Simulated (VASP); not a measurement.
# KSr3 (Fm-3m) in VASP: notebook

KSr3 is run at these levels: r2SCAN; tasks: single point.

All numbers are computed with VASP 6.6.1; they aren't measurements. Logs are shortened: lines on timing, memory, paths and dates and some standing lists are left out, and cuts for length are marked.

### Step 1. The cell of the first run

It takes space group Fm-3m (No. 225, cubic). Conventional cell: a = 9.703 Å, b = 9.703 Å, c = 9.703 Å, α = 90.00°, β = 90.00°, γ = 90.00°. Within 5.5 Å of K (site symmetry m-3m) lie 14 Sr at 4.20 to 4.85 Å. Sr (site symmetry -43m) has 4 K at 4.20 Å and 10 Sr at 4.20 to 4.85 Å within 5.5 Å. Within 5.5 Å of Sr (site symmetry m-3m) lie 8 Sr at 4.20 Å and 6 K at 4.85 Å.

### Step 2. Single point, r2SCAN

The input, POSCAR:

```
KSr3
1.0
    0.0000000000      4.8514243209      4.8514243209
    4.8514243209      0.0000000000      4.8514243209
    4.8514243209      4.8514243209      0.0000000000
K Sr
1 3
Direct
    0.0000000000      0.0000000000      0.0000000000
    0.2500000000      0.2500000000      0.2500000000
    0.7500000000      0.7500000000      0.7500000000
    0.5000000000      0.5000000000      0.5000000000
```

The input, INCAR.step1:

```
SYSTEM = KSr3
ALGO = Normal
EDIFF = 1E-4
ENCUT = 520
GGA = PE
ISMEAR = -1
LASPH = .TRUE.
LCHARG = .FALSE.
LREAL = .FALSE.
LWAVE = .TRUE.
NBANDS = 28
NELM = 60
PREC = Accurate
SIGMA = 0.1
```

The input, INCAR.step2:

```
SYSTEM = KSr3
ALGO = Normal
EDIFF = 1E-6
ENCUT = 520
ISIF = 2
ISMEAR = -1
ISTART = 1
LASPH = .TRUE.
LCHARG = .FALSE.
LMIXTAU = .TRUE.
LREAL = .FALSE.
LWAVE = .FALSE.
METAGGA = R2SCAN
NBANDS = 28
NELM = 60
PREC = Accurate
SIGMA = 0.1
```

The input, KPOINTS:

```
k-points
0
G
  4 4 4
  0 0 0
```

Potentials or basis: VASP PAW PBE potentials, release 64 (K_sv, Sr_sv).

Launch:

```
cat potpaw_PBE.64/K_sv/POTCAR potpaw_PBE.64/Sr_sv/POTCAR > POTCAR
cp INCAR.step1 INCAR
mpirun -np 1 vasp_std > vasp.out
cp INCAR.step2 INCAR
mpirun -np 1 vasp_std > vasp.out
```

OUTCAR:

```text
SYSTEM = KSr3
   EDIFF = 1E-6
   ENCUT = 520
   ISIF = 2
   ISMEAR = -1
   ISTART = 1
   LASPH = .TRUE.
   LREAL = .FALSE.
   METAGGA = R2SCAN
   NELM = 60
   PREC = Accurate

 ion  position               nearest neighbor table
   1  0.000  0.000  0.000-   3 4.20   3 4.20   3 4.20   2 4.20   3 4.20   2 4.20   2 4.20   2 4.20

   2  0.250  0.250  0.250-   1 4.20   1 4.20   1 4.20   1 4.20   4 4.20   4 4.20   4 4.20   4 4.20
                             3 4.85   3 4.85   3 4.85   3 4.85   3 4.85   3 4.85
   3  0.750  0.750  0.750-   4 4.20   4 4.20   4 4.20   1 4.20   4 4.20   1 4.20   1 4.20   1 4.20
                             2 4.85   2 4.85   2 4.85   2 4.85   2 4.85   2 4.85
   4  0.500  0.500  0.500-   2 4.20   2 4.20   2 4.20   2 4.20   3 4.20   3 4.20   3 4.20   3 4.20

  LATTYP: Found a face centered cubic cell.
 ALAT       =     9.7028486418

  Lattice vectors:

 A1 = (   0.0000000000,   4.8514243209,   4.8514243209)
 A2 = (   4.8514243209,   0.0000000000,   4.8514243209)
 A3 = (   4.8514243209,   4.8514243209,   0.0000000000)

Analysis of symmetry for initial positions (statically):
=====================================================================
 Subroutine PRICEL returns:
 Original cell was already a primitive cell.

 Routine SETGRP: Setting up the symmetry group for a
 face centered cubic supercell.

 Subroutine GETGRP returns: Found 48 space group operations
 (whereof 48 operations were pure point group operations)
 out of a pool of 48 trial point group operations.

The static configuration has the point symmetry O_h .

Analysis of symmetry for dynamics (positions and initial velocities):
=====================================================================
 Subroutine PRICEL returns:
 Original cell was already a primitive cell.

 Routine SETGRP: Setting up the symmetry group for a
 face centered cubic supercell.

 Subroutine GETGRP returns: Found 48 space group operations
 (whereof 48 operations were pure point group operations)
 out of a pool of 48 trial point group operations.

The dynamic configuration has the point symmetry O_h .

 Subroutine INISYM returns: Found 48 space group operations
 (whereof 48 operations are pure point group operations),
 and found     1 'primitive' translations

----------------------------------------------------------------------------------------

                                     Primitive cell

  volume of cell :     228.3693

  direct lattice vectors                    reciprocal lattice vectors
     0.000000000  4.851424321  4.851424321    -0.103062517  0.103062517  0.103062517
     4.851424321  0.000000000  4.851424321     0.103062517 -0.103062517  0.103062517
     4.851424321  4.851424321  0.000000000     0.103062517  0.103062517 -0.103062517

  length of vectors
     6.860950071  6.860950071  6.860950071     0.178509515  0.178509515  0.178509515

  position of ions in fractional coordinates (direct lattice)
     0.000000000  0.000000000  0.000000000
     0.250000000  0.250000000  0.250000000
     0.750000000  0.750000000  0.750000000
     0.500000000  0.500000000  0.500000000

  ion indices of the primitive-cell ions
   primitive index   ion index
                 1           1
                 2           2
                 3           3
                 4           4

----------------------------------------------------------------------------------------

 KPOINTS: k-points

Automatic generation of k-mesh.
 Grid dimensions read from file:
 generate k-points for:    4    4    4

 Generating k-lattice:

  Cartesian coordinates                     Fractional coordinates (reciprocal lattice)
    -0.025765629  0.025765629  0.025765629     0.250000000  0.000000000  0.000000000
     0.025765629 -0.025765629  0.025765629     0.000000000  0.250000000  0.000000000
     0.025765629  0.025765629 -0.025765629     0.000000000  0.000000000  0.250000000

  Length of vectors
     0.044627379  0.044627379  0.044627379

  Shift w.r.t. Gamma in fractional coordinates (k-lattice)
     0.000000000  0.000000000  0.000000000

 Subroutine IBZKPT returns following result:
 ===========================================

 Found      8 irreducible k-points:

 Following reciprocal coordinates:
            Coordinates               Weight
  0.000000  0.000000  0.000000      1.000000
  0.250000  0.000000  0.000000      8.000000
  0.500000  0.000000  0.000000      4.000000
  0.250000  0.250000  0.000000      6.000000
  0.500000  0.250000  0.000000     24.000000
 -0.250000  0.250000  0.000000     12.000000
  0.500000  0.500000  0.000000      3.000000
 -0.250000  0.500000  0.250000      6.000000
   k-points           NKPTS =      8   k-points in BZ     NKDIM =      8   number of bands    NBANDS=     28
   number of dos      NEDOS =    301   number of ions     NIONS =      4
   total plane-waves  NPLWV = 157464
   dimension x,y,z NGX =    54 NGY =   54 NGZ =   54
   dimension x,y,z NGXF=   108 NGYF=  108 NGZF=  108
   ions per type =               1   3
   NGX,Y,Z   is equivalent  to a cutoff of  13.08, 13.08, 13.08 a.u.
   NGXF,Y,Z  is equivalent  to a cutoff of  26.17, 26.17, 26.17 a.u.
 SYSTEM =  KSr3
   PREC   = accura    normal or accurate (medium, high low for compatibility)
   ISTART =      1    job   : 0-new  1-cont  2-samecut
   ICHARG =      0    charge: 1-file 2-atom 10-const
   ISPIN  =      1    spin polarized calculation?
   LNONCOLLINEAR =      F non collinear calculations
   LSORBIT =      F    spin-orbit coupling
   LASPH  =      T    aspherical Exc in radial PAW
   ENCUT  =  520.0 eV  38.22 Ry    6.18 a.u.  12.76 12.76 12.76*2*pi/ulx,y,z
   NELM   =     60;   NELMIN=  2; NELMDL=  0     # of ELM steps
   EDIFF  = 0.1E-05   stopping-criterion for ELM
   LREAL  =      F    real-space projection
   EDIFFG = 0.1E-04   stopping-criterion for IOM
   NSW    =      0    number of steps for IOM
   IBRION =     -1    ionic relax: 0-MD 1-quasi-New 2-CG
   NFREE  =      0    steps in history (QN), initial steepest desc. (CG)
   ISIF   =      2    stress and relaxation
   ISYM   =      2    0-nonsym 1-usesym 2-fastsym
   POTIM  = 0.5000    time-step for ionic-motion
   TEBEG  =    0.0;   TEEND  =   0.0 temperature during run
   PSTRESS=    0.0 pullay stress
   NELECT =      39.0000    total number of electrons
   NUPDOWN=      -1.0000    fix difference up-down
   EMIN   =  10.00;   EMAX   =-10.00  energy-range for DOS
   EFERMI =   0.00;   METHOD = LEGACY
   ISMEAR =    -1;   SIGMA  =   0.10  broadening in eV -4-tet -1-fermi 0-gaus
   EFERMI_NEDOS =   21; number of points for ismear=-14 and -15
   IALGO  =     38    algorithm
   IMIX   =      4    mixing-type and parameters
     AMIX     =   0.40;   BMIX     =  1.00
     AMIX_MAG =   1.60;   BMIX_MAG =  1.00
  volume/ion in A,a.u.               =      57.09       385.28
  Fermi-wavevector in a.u.,A,eV,Ry     =   0.908274  1.716390 11.224296  0.824963
  Thomas-Fermi vector in A             =   2.032181
   LORBIT       =      0    0 simple, 1 ext, 2 COOP (PROOUT), +10 PAW based schemes
   METAGGA = R2SCAN    functional components
   LHFCALC =     F    Hartree Fock is set to
   AEXX    =    0.0000 exact exchange contribution
   IVDW    =     0    specifies the selected vdW correction
   LEPSILON=     F    determine dielectric tensor
   LRPA    =     F    only Hartree local field effects (RPA)
 non-spin polarized calculation
  energy-cutoff  :      520.00
  volume of cell :      228.37
 maximum number of plane-waves:      6183
 NGX is ok and might be reduce to    54
   NGX = 25   NGY = 25   NGZ = 25

 number of electron      39.0000001 magnetization

 Free energy of the ion-electron system (eV)
  ---------------------------------------------------
  ext. energy  EPLUGINS =         0.00000000
  ---------------------------------------------------
  free energy    TOTEN  =       -50.89650807 eV

  energy without entropy =      -50.74377897  energy(sigma->0) =      -50.82014352

 E-fermi :   1.2524     XC(G=0):  -7.4271

 val. band max:        1.1557612658   @ k =   0.2500   0.2500   0.0000
 cond. band min:       1.3638946425   @ k =  -0.2500   0.2500   0.0000
 fundamental gap:      0.2081333767
 Fermi energy:         1.2524211036

 k-point     1 :       0.0000    0.0000    0.0000
  band No.  band energies     occupation
      1     -37.1172      2.00000
      2     -37.1143      2.00000
      3     -36.9673      2.00000
      4     -31.5095      2.00000
      5     -18.4720      2.00000
      6     -18.4720      2.00000
[... 20 lines left out ...]
     27       4.3426      0.00000
     28       4.3426      0.00000

 k-point     2 :       0.2500    0.0000    0.0000
  band No.  band energies     occupation
      1     -37.1167      2.00000
      2     -37.1147      2.00000
      3     -36.9675      2.00000
      4     -31.5095      2.00000
      5     -18.4798      2.00000
      6     -18.4764      2.00000
[... 20 lines left out ...]
     27       3.9028      0.00000
     28       3.9028      0.00000

 k-point     3 :       0.5000    0.0000    0.0000
  band No.  band energies     occupation
      1     -37.1156      2.00000
      2     -37.1155      2.00000
      3     -36.9677      2.00000
      4     -31.5095      2.00000
      5     -18.4797      2.00000
      6     -18.4797      2.00000
[... 20 lines left out ...]
     27       3.2272      0.00000
     28       3.2272      0.00000

 k-point     4 :       0.2500    0.2500    0.0000
  band No.  band energies     occupation
      1     -37.1166      2.00000
      2     -37.1147      2.00000
      3     -36.9675      2.00000
      4     -31.5095      2.00000
      5     -18.4882      2.00000
      6     -18.4882      2.00000
[... 20 lines left out ...]
     27       3.9335      0.00000
     28       4.4146      0.00000

 k-point     5 :       0.5000    0.2500    0.0000
  band No.  band energies     occupation
      1     -37.1159      2.00000
      2     -37.1152      2.00000
      3     -36.9677      2.00000
      4     -31.5095      2.00000
      5     -18.4910      2.00000
      6     -18.4893      2.00000
[... 20 lines left out ...]
     27       3.3154      0.00000
     28       3.7010      0.00000

 k-point     6 :      -0.2500    0.2500    0.0000
  band No.  band energies     occupation
      1     -37.1161      2.00000
      2     -37.1151      2.00000
      3     -36.9677      2.00000
      4     -31.5095      2.00000
      5     -18.4877      2.00000
      6     -18.4811      2.00000
[... 20 lines left out ...]
     27       3.5719      0.00000
     28       3.8495      0.00000

 k-point     7 :       0.5000    0.5000    0.0000
  band No.  band energies     occupation
      1     -37.1159      2.00000
      2     -37.1151      2.00000
      3     -36.9678      2.00000
      4     -31.5095      2.00000
      5     -18.4986      2.00000
      6     -18.4986      2.00000
[... 20 lines left out ...]
     27       3.6151      0.00000
     28       3.6151      0.00000

 k-point     8 :      -0.2500    0.5000    0.2500
  band No.  band energies     occupation
      1     -37.1155      2.00000
      2     -37.1155      2.00000
      3     -36.9678      2.00000
      4     -31.5095      2.00000
      5     -18.4992      2.00000
      6     -18.4768      2.00000
[... 20 lines left out ...]
     27       3.2619      0.00000
     28       3.9319      0.00000

------------------------ aborting loop because EDIFF is reached ----------------------------------------

  FORCE on cell =-STRESS in cart. coord.  units (eV):
  Direction    XX          YY          ZZ          XY          YZ          ZX
  --------------------------------------------------------------------------------------
  -------------------------------------------------------------------------------------
  Total        0.6468273      0.6468273      0.6468273      0.0000000      0.0000000     -0.0000000
  in kB        4.5379649      4.5379649      4.5379649      0.0000000      0.0000000     -0.0000000
  external PRESSURE =       4.5379649 kB  Pullay stress =       0.0000000 kB

 VOLUME and BASIS-vectors are now :
 -----------------------------------------------------------------------------
  energy-cutoff  :      520.00
  volume of cell :      228.37
      direct lattice vectors                 reciprocal lattice vectors
     0.000000000  4.851424321  4.851424321    -0.103062517  0.103062517  0.103062517
     4.851424321  0.000000000  4.851424321     0.103062517 -0.103062517  0.103062517
     4.851424321  4.851424321  0.000000000     0.103062517  0.103062517 -0.103062517

 POSITION                                       TOTAL-FORCE (eV/Angst)
 -----------------------------------------------------------------------------------
      0.00000      0.00000      0.00000        -0.000000     -0.000000     -0.000000
      2.42571      2.42571      2.42571         0.000000     -0.000000      0.000000
      7.27714      7.27714      7.27714        -0.000000      0.000000     -0.000000
      4.85142      4.85142      4.85142        -0.000000     -0.000000     -0.000000
 -----------------------------------------------------------------------------------
    total drift:                                0.000000      0.000000     -0.000000

  FREE ENERGIE OF THE ION-ELECTRON SYSTEM (eV)
  ---------------------------------------------------
  free  energy   TOTEN  =       -50.8965080665 eV

  energy  without entropy=      -50.7437789699  energy(sigma->0) =      -50.82014352
```

Run time: 13 min. Hardware: 1 thread of Intel Xeon 8259CL, shared host; peak memory 0.44 GiB.

Results:

- Free energy: -50.8965 eV
- Pressure: 0.5 GPa
- Band gap on the k mesh: zero (an odd number of electrons rules out a gap without spin polarisation)

Caveat: the PAW data sets were made with another functional, which shifts forces and pressure a little.

[end of part 1 of 2]
